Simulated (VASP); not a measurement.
# Ta4Al3O16 (a cell with a defect) in VASP: notebook, part 2 of 2

VASP 6.6.1. Earlier steps stand in the parts before.

**4. Single point, PBE**

Input file INCAR:

```
PREC     = Accurate       # precision mode
ENCUT    = 520            # plane-wave cutoff, eV
EDIFF    = 1E-7           # SCF threshold, eV
ISMEAR   = 0              # smearing method
SIGMA    = 0.1            # smearing width, eV
LREAL    = Auto         
LASPH    = T              # aspherical terms in the spheres
NELM     = 100            # most SCF steps
ALGO     = Fast           # electronic algorithm
ISIF     = 2              # what is computed and relaxed
LWAVE    = F              # write WAVECAR
LCHARG   = T              # write CHGCAR
GGA      = PE             # functional
LELF     = T              # ELF
LVHAR    = T            
NBANDS   = 92             # bands
```

Input file KPOINTS:

```
regular mesh
0
Gamma
  2 3 2
```

Input file POSCAR:

```
Ta4Al3O16
1.0
    0.0000003100      7.6581420000      0.0000001000
    6.1527779200     -1.9145357500     -0.0000000200
    1.9926180000      0.0000000000     -6.2286700000
Ta Al O
4 3 16
Direct
    0.0287233107      0.2142013759      0.7374270910
    0.4723635968      0.7854303582      0.2621171183
    0.5299244459      0.1913684065      0.7769339280
    0.9711491219      0.8082632454      0.2226043571
    0.2504456922      0.4997533600     -0.0000695148
    0.6055137388      0.3650170515      0.1931343374
    0.8955706325      0.6346296090      0.8063761729
    0.0819647653      0.2896445322      0.4556229504
    0.4191311285      0.7099620358      0.5439191718
    0.0578406946      0.4838166392      0.8456360661
    0.4432193450      0.5158000739      0.1539429821
    0.1194654768      0.1428876873      0.1225868458
    0.3816838222      0.8568061002      0.8769589689
    0.2999218091      0.3021807259      0.8294008230
    0.2011243349      0.6974049538      0.1702108165
    0.5433634995      0.2691419247      0.4837451734
    0.9577172785      0.7304997647      0.5157902219
    0.6587362426      0.4748225186      0.8430091908
    0.8423633389      0.5247862649      0.1566283129
    0.5045302953      0.1043520052      0.1356678149
    0.9965233130      0.8952697997      0.8638953551
    0.7662846822      0.1451636038      0.7757680329
    0.7348098920      0.8545181232      0.2237355738
```

Started as:

```console
> cat potpaw_PBE.64/Ta_pv/POTCAR potpaw_PBE.64/Al/POTCAR potpaw_PBE.64/O/POTCAR > POTCAR
> mpirun -np 1 vasp_std > vasp.out
```

Run time: 4.8 min. Hardware: 1 thread of Intel Xeon Platinum 8488C (Sapphire Rapids), shared host; peak memory 0.44 GiB.

The run converged. Its results:

* Free energy: -193.7467 eV
* Pressure: 2.5 GPa
* Largest force: 0.318 eV/Å
* Band gap on the k mesh: none (metal or under the smearing width)

Forces on the atoms (eV/Å):
```
Ta   0.102  0.030 -0.194
Ta  -0.098 -0.031  0.196
Ta  -0.011 -0.060 -0.136
Ta   0.010  0.060  0.134
Al  -0.002  0.000  0.001
Al   0.026 -0.050 -0.018
Al  -0.027  0.051  0.021
O   -0.034  0.035  0.313
O    0.032 -0.037 -0.314
O    0.083 -0.066  0.002
O   -0.083  0.067 -0.002
O    0.037  0.023  0.013
O   -0.037 -0.023 -0.014
O   -0.007  0.012 -0.019
O    0.007 -0.013  0.019
O   -0.014  0.009  0.204
O    0.015 -0.008 -0.203
O    0.109  0.027 -0.015
O   -0.109 -0.028  0.013
O    0.125  0.000  0.034
O   -0.125  0.000 -0.035
O   -0.011 -0.057 -0.001
O    0.012  0.059  0.001
```

Stress tensor (GPa, compression positive):
```
 0.92 -3.57  0.81
-3.57  4.90 -4.32
 0.81 -4.32  1.65
```

Levels at points of the mesh, in eV from the Fermi level:
| k point | band 72 | band 73 | band 74 | band 75 | band 76 | band 77 |
| --- | --- | --- | --- | --- | --- | --- |
| (0.00, 0.00, 0.00) | -0.51 | -0.37 | -0.23 | 0.07 | 0.17 | 3.81 |
| (0.50, 0.00, 0.00) | -0.44 | -0.37 | -0.23 | -0.05 | 0.18 | 3.75 |
| (0.00, 0.00, 0.50) | -0.48 | -0.38 | -0.32 | 0.02 | 0.19 | 3.87 |
| (0.50, 0.00, 0.50) | -0.51 | -0.38 | -0.27 | -0.17 | 0.17 | 3.73 |

Caveat: the k mesh is coarse (spacing up to 0.50 Å⁻¹), so the values aren't converged; an odd number of electrons without spin polarisation forces a metal; a magnetic or distorted state may lie lower. Spin-orbit coupling is left out, which matters for the levels of Ta.

**5. Single point, PBE**

Input file INCAR:

```
SYSTEM = Ta4Al3O16
  PREC = Accurate
  ENCUT = 520
  EDIFF = 1E-7
  ISMEAR = 0
  SIGMA = 0.1
  LREAL = Auto
  LASPH = .TRUE.
  NELM = 100
  ALGO = Fast
  ISIF = 2
  LWAVE = .FALSE.
  LCHARG = .TRUE.
  GGA = PE
  LELF = .TRUE.
  LVHAR = .TRUE.
  NBANDS = 92
```

Input file KPOINTS:

```
Automatic mesh
0
G
  2 3 2
  0 0 0
```

Input file POSCAR:

```
Ta4Al3O16
1.0
    0.0000003100      7.6581420000      0.0000001000
    6.1527779200     -1.9145357500     -0.0000000200
    1.9926180000      0.0000000000     -6.2286700000
Ta Al O
4 3 16
Direct
    0.0390875465      0.2066297176      0.7591953017
    0.4524552328      0.7778415321      0.2586520123
    0.5365645639      0.1985837153      0.7696639972
    0.9636625221      0.7911659180      0.2327026605
    0.3415098598      0.5859013085     -0.1445950705
    0.5964933889      0.3714033934      0.1869872785
    0.9002878615      0.6172777314      0.8238322271
    0.0844799666      0.2752367410      0.4727717158
    0.4222182218      0.7039801152      0.5538615833
    0.0922391023      0.5075758672      0.8330283992
    0.4277870545      0.5196977958      0.1288745482
    0.0772480200      0.1158982309      0.1201689936
    0.4092467499      0.8786692668      0.8691550561
    0.3136039569      0.2975742990      0.8146691068
    0.1910989101      0.7178192360      0.2210035216
    0.5497458786      0.2807270650      0.4756172745
    0.9394965651      0.7137224282      0.5306868207
    0.6533917327      0.4941441654      0.8414279542
    0.8408532156      0.5085835174      0.1441421803
    0.5131276621      0.1040103330      0.1359002884
    0.9953716365      0.8848120674      0.8681641638
    0.7834736491      0.1793215185      0.7827221662
    0.7139330951      0.8171469353      0.2263475277
```

Started as:

```console
> cat potpaw_PBE.64/Ta_pv/POTCAR potpaw_PBE.64/Al/POTCAR potpaw_PBE.64/O/POTCAR > POTCAR
> mpirun -np 1 vasp_std > vasp.out
```

Wall time 5.5 min (1 thread of Intel Xeon Platinum 8488C (Sapphire Rapids), shared host); peak memory 0.44 GiB.

Results (log left out):

```
Free energy            : -195.0361 eV
Pressure               : 3.9 GPa
Largest force          : 0.766 eV/Å
Band gap on the k mesh : none (metal or under the smearing width)
```

Forces in eV/Å, atoms in the order of the input:
```
Ta   0.051  0.053 -0.315
Ta  -0.037 -0.109  0.118
Ta   0.024 -0.011 -0.122
Ta  -0.112 -0.042  0.028
Al   0.181  0.377  0.642
Al   0.006 -0.084  0.004
Al  -0.069  0.049 -0.110
O   -0.055  0.062  0.116
O   -0.016 -0.001 -0.215
O    0.132  0.168  0.062
O   -0.074 -0.112  0.143
O   -0.022 -0.209 -0.019
O   -0.053  0.085  0.033
O   -0.046  0.083  0.046
O    0.143 -0.144 -0.242
O    0.038 -0.009  0.217
O   -0.047 -0.093 -0.205
O    0.128 -0.092 -0.058
O   -0.133  0.005  0.060
O    0.125  0.038 -0.016
O   -0.158 -0.006 -0.069
O    0.168  0.055 -0.068
O   -0.174 -0.065 -0.030
```

Stress tensor (GPa, compression positive):
```
 5.90 -1.77  0.38
-1.77  5.92 -0.77
 0.38 -0.77  0.00
```

Levels at points of the mesh, in eV from the Fermi level:
| k point | band 70 | band 71 | band 72 | band 73 | band 74 | band 75 | band 76 | band 77 | band 78 | band 79 |
| --- | --- | --- | --- | --- | --- | --- | --- | --- | --- | --- |
| (0.00, 0.00, 0.00) | -0.43 | -0.36 | -0.28 | -0.11 | -0.06 | 0.05 | 0.12 | 4.12 | 4.54 | 4.60 |
| (0.50, 0.00, 0.00) | -0.45 | -0.37 | -0.26 | -0.20 | -0.08 | 0.00 | 0.08 | 4.16 | 4.71 | 5.06 |
| (0.00, 0.00, 0.50) | -0.57 | -0.41 | -0.33 | -0.24 | -0.18 | 0.03 | 0.14 | 4.14 | 4.49 | 4.62 |
| (0.50, 0.00, 0.50) | -0.47 | -0.36 | -0.27 | -0.25 | -0.19 | -0.14 | 0.08 | 4.14 | 4.71 | 4.96 |

Caveat: the k mesh is coarse (spacing up to 0.50 Å⁻¹), so the values aren't converged; an odd number of electrons without spin polarisation forces a metal; a magnetic or distorted state may lie lower. The run has no spin-orbit coupling, so splittings on Ta are missing.

**6. Single point, PBE**

Input file INCAR:

```
SYSTEM = Ta4Al3O16
PREC     = Accurate       ! precision mode
ENCUT    = 520            ! plane-wave cutoff, eV
EDIFF    = 1E-6           ! SCF threshold, eV
ISMEAR   = 0              ! smearing method
SIGMA    = 0.1            ! smearing width, eV
LREAL    = Auto         
LASPH    = .True.         ! aspherical terms in the spheres
NELM     = 100            ! most SCF steps
ALGO     = Fast           ! electronic algorithm
ISIF     = 2              ! what is computed and relaxed
LWAVE    = .False.        ! write WAVECAR
LCHARG   = .True.         ! write CHGCAR
GGA      = PE             ! functional
LELF     = .True.         ! ELF
LVHAR    = .True.       
NBANDS   = 92             ! bands
```

Input file KPOINTS:

```
Automatic mesh
0
Gamma
  2 3 2
  0 0 0
```

Input file POSCAR:

```
Ta4Al3O16
1.0
    0.0000003100      7.6581420000      0.0000001000
    6.1527779200     -1.9145357500     -0.0000000200
    1.9926180000      0.0000000000     -6.2286700000
Ta Al O
4 3 16
Direct
    0.0535326078      0.2103430621      0.7801675159
    0.4428387264      0.7857820623      0.2291680292
    0.5531479189      0.2120327657      0.7707168707
    0.9502551496      0.7774082422      0.2326158039
    0.3965172036      0.5999167424     -0.1796222905
    0.5956670259      0.3849265647      0.1934390571
    0.9038820183      0.5962875583      0.8236304184
    0.0619938824      0.2488049410      0.4946203606
    0.4267094683      0.7166921281      0.5249502748
    0.1364843255      0.5425452856      0.8153430833
    0.4021979064      0.4979518815      0.1264489900
    0.0242682873      0.1008542100      0.1259596351
    0.4681433424      0.8873645698      0.8646412523
    0.3232867072      0.2847638183      0.8003633242
    0.1849539466      0.7300164472      0.2156298221
    0.5687246275      0.2751241162      0.4797634248
    0.9316608951      0.7101248596      0.5296736027
    0.6346152276      0.5369137286      0.8299568050
    0.8458002305      0.4917684452      0.1286080455
    0.5288308198      0.1161897926      0.1299977444
    0.9766882534      0.8808351239      0.8674155285
    0.8190380403      0.2804970427      0.8019578941
    0.6831463075      0.7325825226      0.2294725927
```

Potentials or basis: VASP PAW PBE potentials, release 64 (Ta_pv, Al, O).

Started as:

```console
> cat potpaw_PBE.64/Ta_pv/POTCAR potpaw_PBE.64/Al/POTCAR potpaw_PBE.64/O/POTCAR > POTCAR
> mpirun -np 1 vasp_std > vasp.out
```

Wall time 4.8 min (1 thread of Intel Xeon Platinum 8488C (Sapphire Rapids), shared host); peak memory 0.44 GiB.

The run converged. Its results:

* Free energy: -195.7850 eV
* Pressure: 2.5 GPa
* Largest force: 0.240 eV/Å
* Band gap on the k mesh: none (metal or under the smearing width)

Forces in eV/Å, atoms in the order of the input:
```
Ta   0.069 -0.001 -0.155
Ta  -0.041  0.017  0.097
Ta   0.063  0.001 -0.111
Ta  -0.101 -0.012  0.054
Al   0.010 -0.006  0.007
Al  -0.024 -0.001 -0.009
Al   0.001  0.007  0.011
O   -0.044 -0.003  0.235
O    0.008 -0.002 -0.164
O    0.044 -0.001  0.006
O   -0.039  0.012  0.017
O    0.139 -0.002  0.007
O   -0.127 -0.004 -0.018
O    0.033 -0.010 -0.010
O   -0.013 -0.013  0.004
O   -0.014  0.003  0.189
O    0.012  0.001 -0.163
O    0.027 -0.001 -0.003
O   -0.039 -0.010  0.018
O    0.101 -0.004  0.005
O   -0.088  0.001 -0.007
O    0.036  0.017 -0.007
O   -0.013  0.011 -0.003
```

Stress tensor (GPa, compression positive):
```
1.60 0.03 0.71
0.03 3.86 0.05
0.71 0.05 2.15
```

Levels at points of the mesh, in eV from the Fermi level:
```csv
k point,band 72,band 73,band 74,band 75,band 76,band 77
"(0.00, 0.00, 0.00)",-0.32,-0.17,-0.05,0.04,0.31,4.26
"(0.50, 0.00, 0.00)",-0.23,-0.19,-0.06,0.02,0.08,4.57
"(0.00, 0.00, 0.50)",-0.37,-0.27,-0.12,-0.03,0.14,4.14
"(0.50, 0.00, 0.50)",-0.29,-0.24,-0.21,-0.13,0.00,4.55
```

Caveat: the k mesh is coarse (spacing up to 0.50 Å⁻¹), so the values aren't converged; an odd number of electrons without spin polarisation forces a metal; a magnetic or distorted state may lie lower.
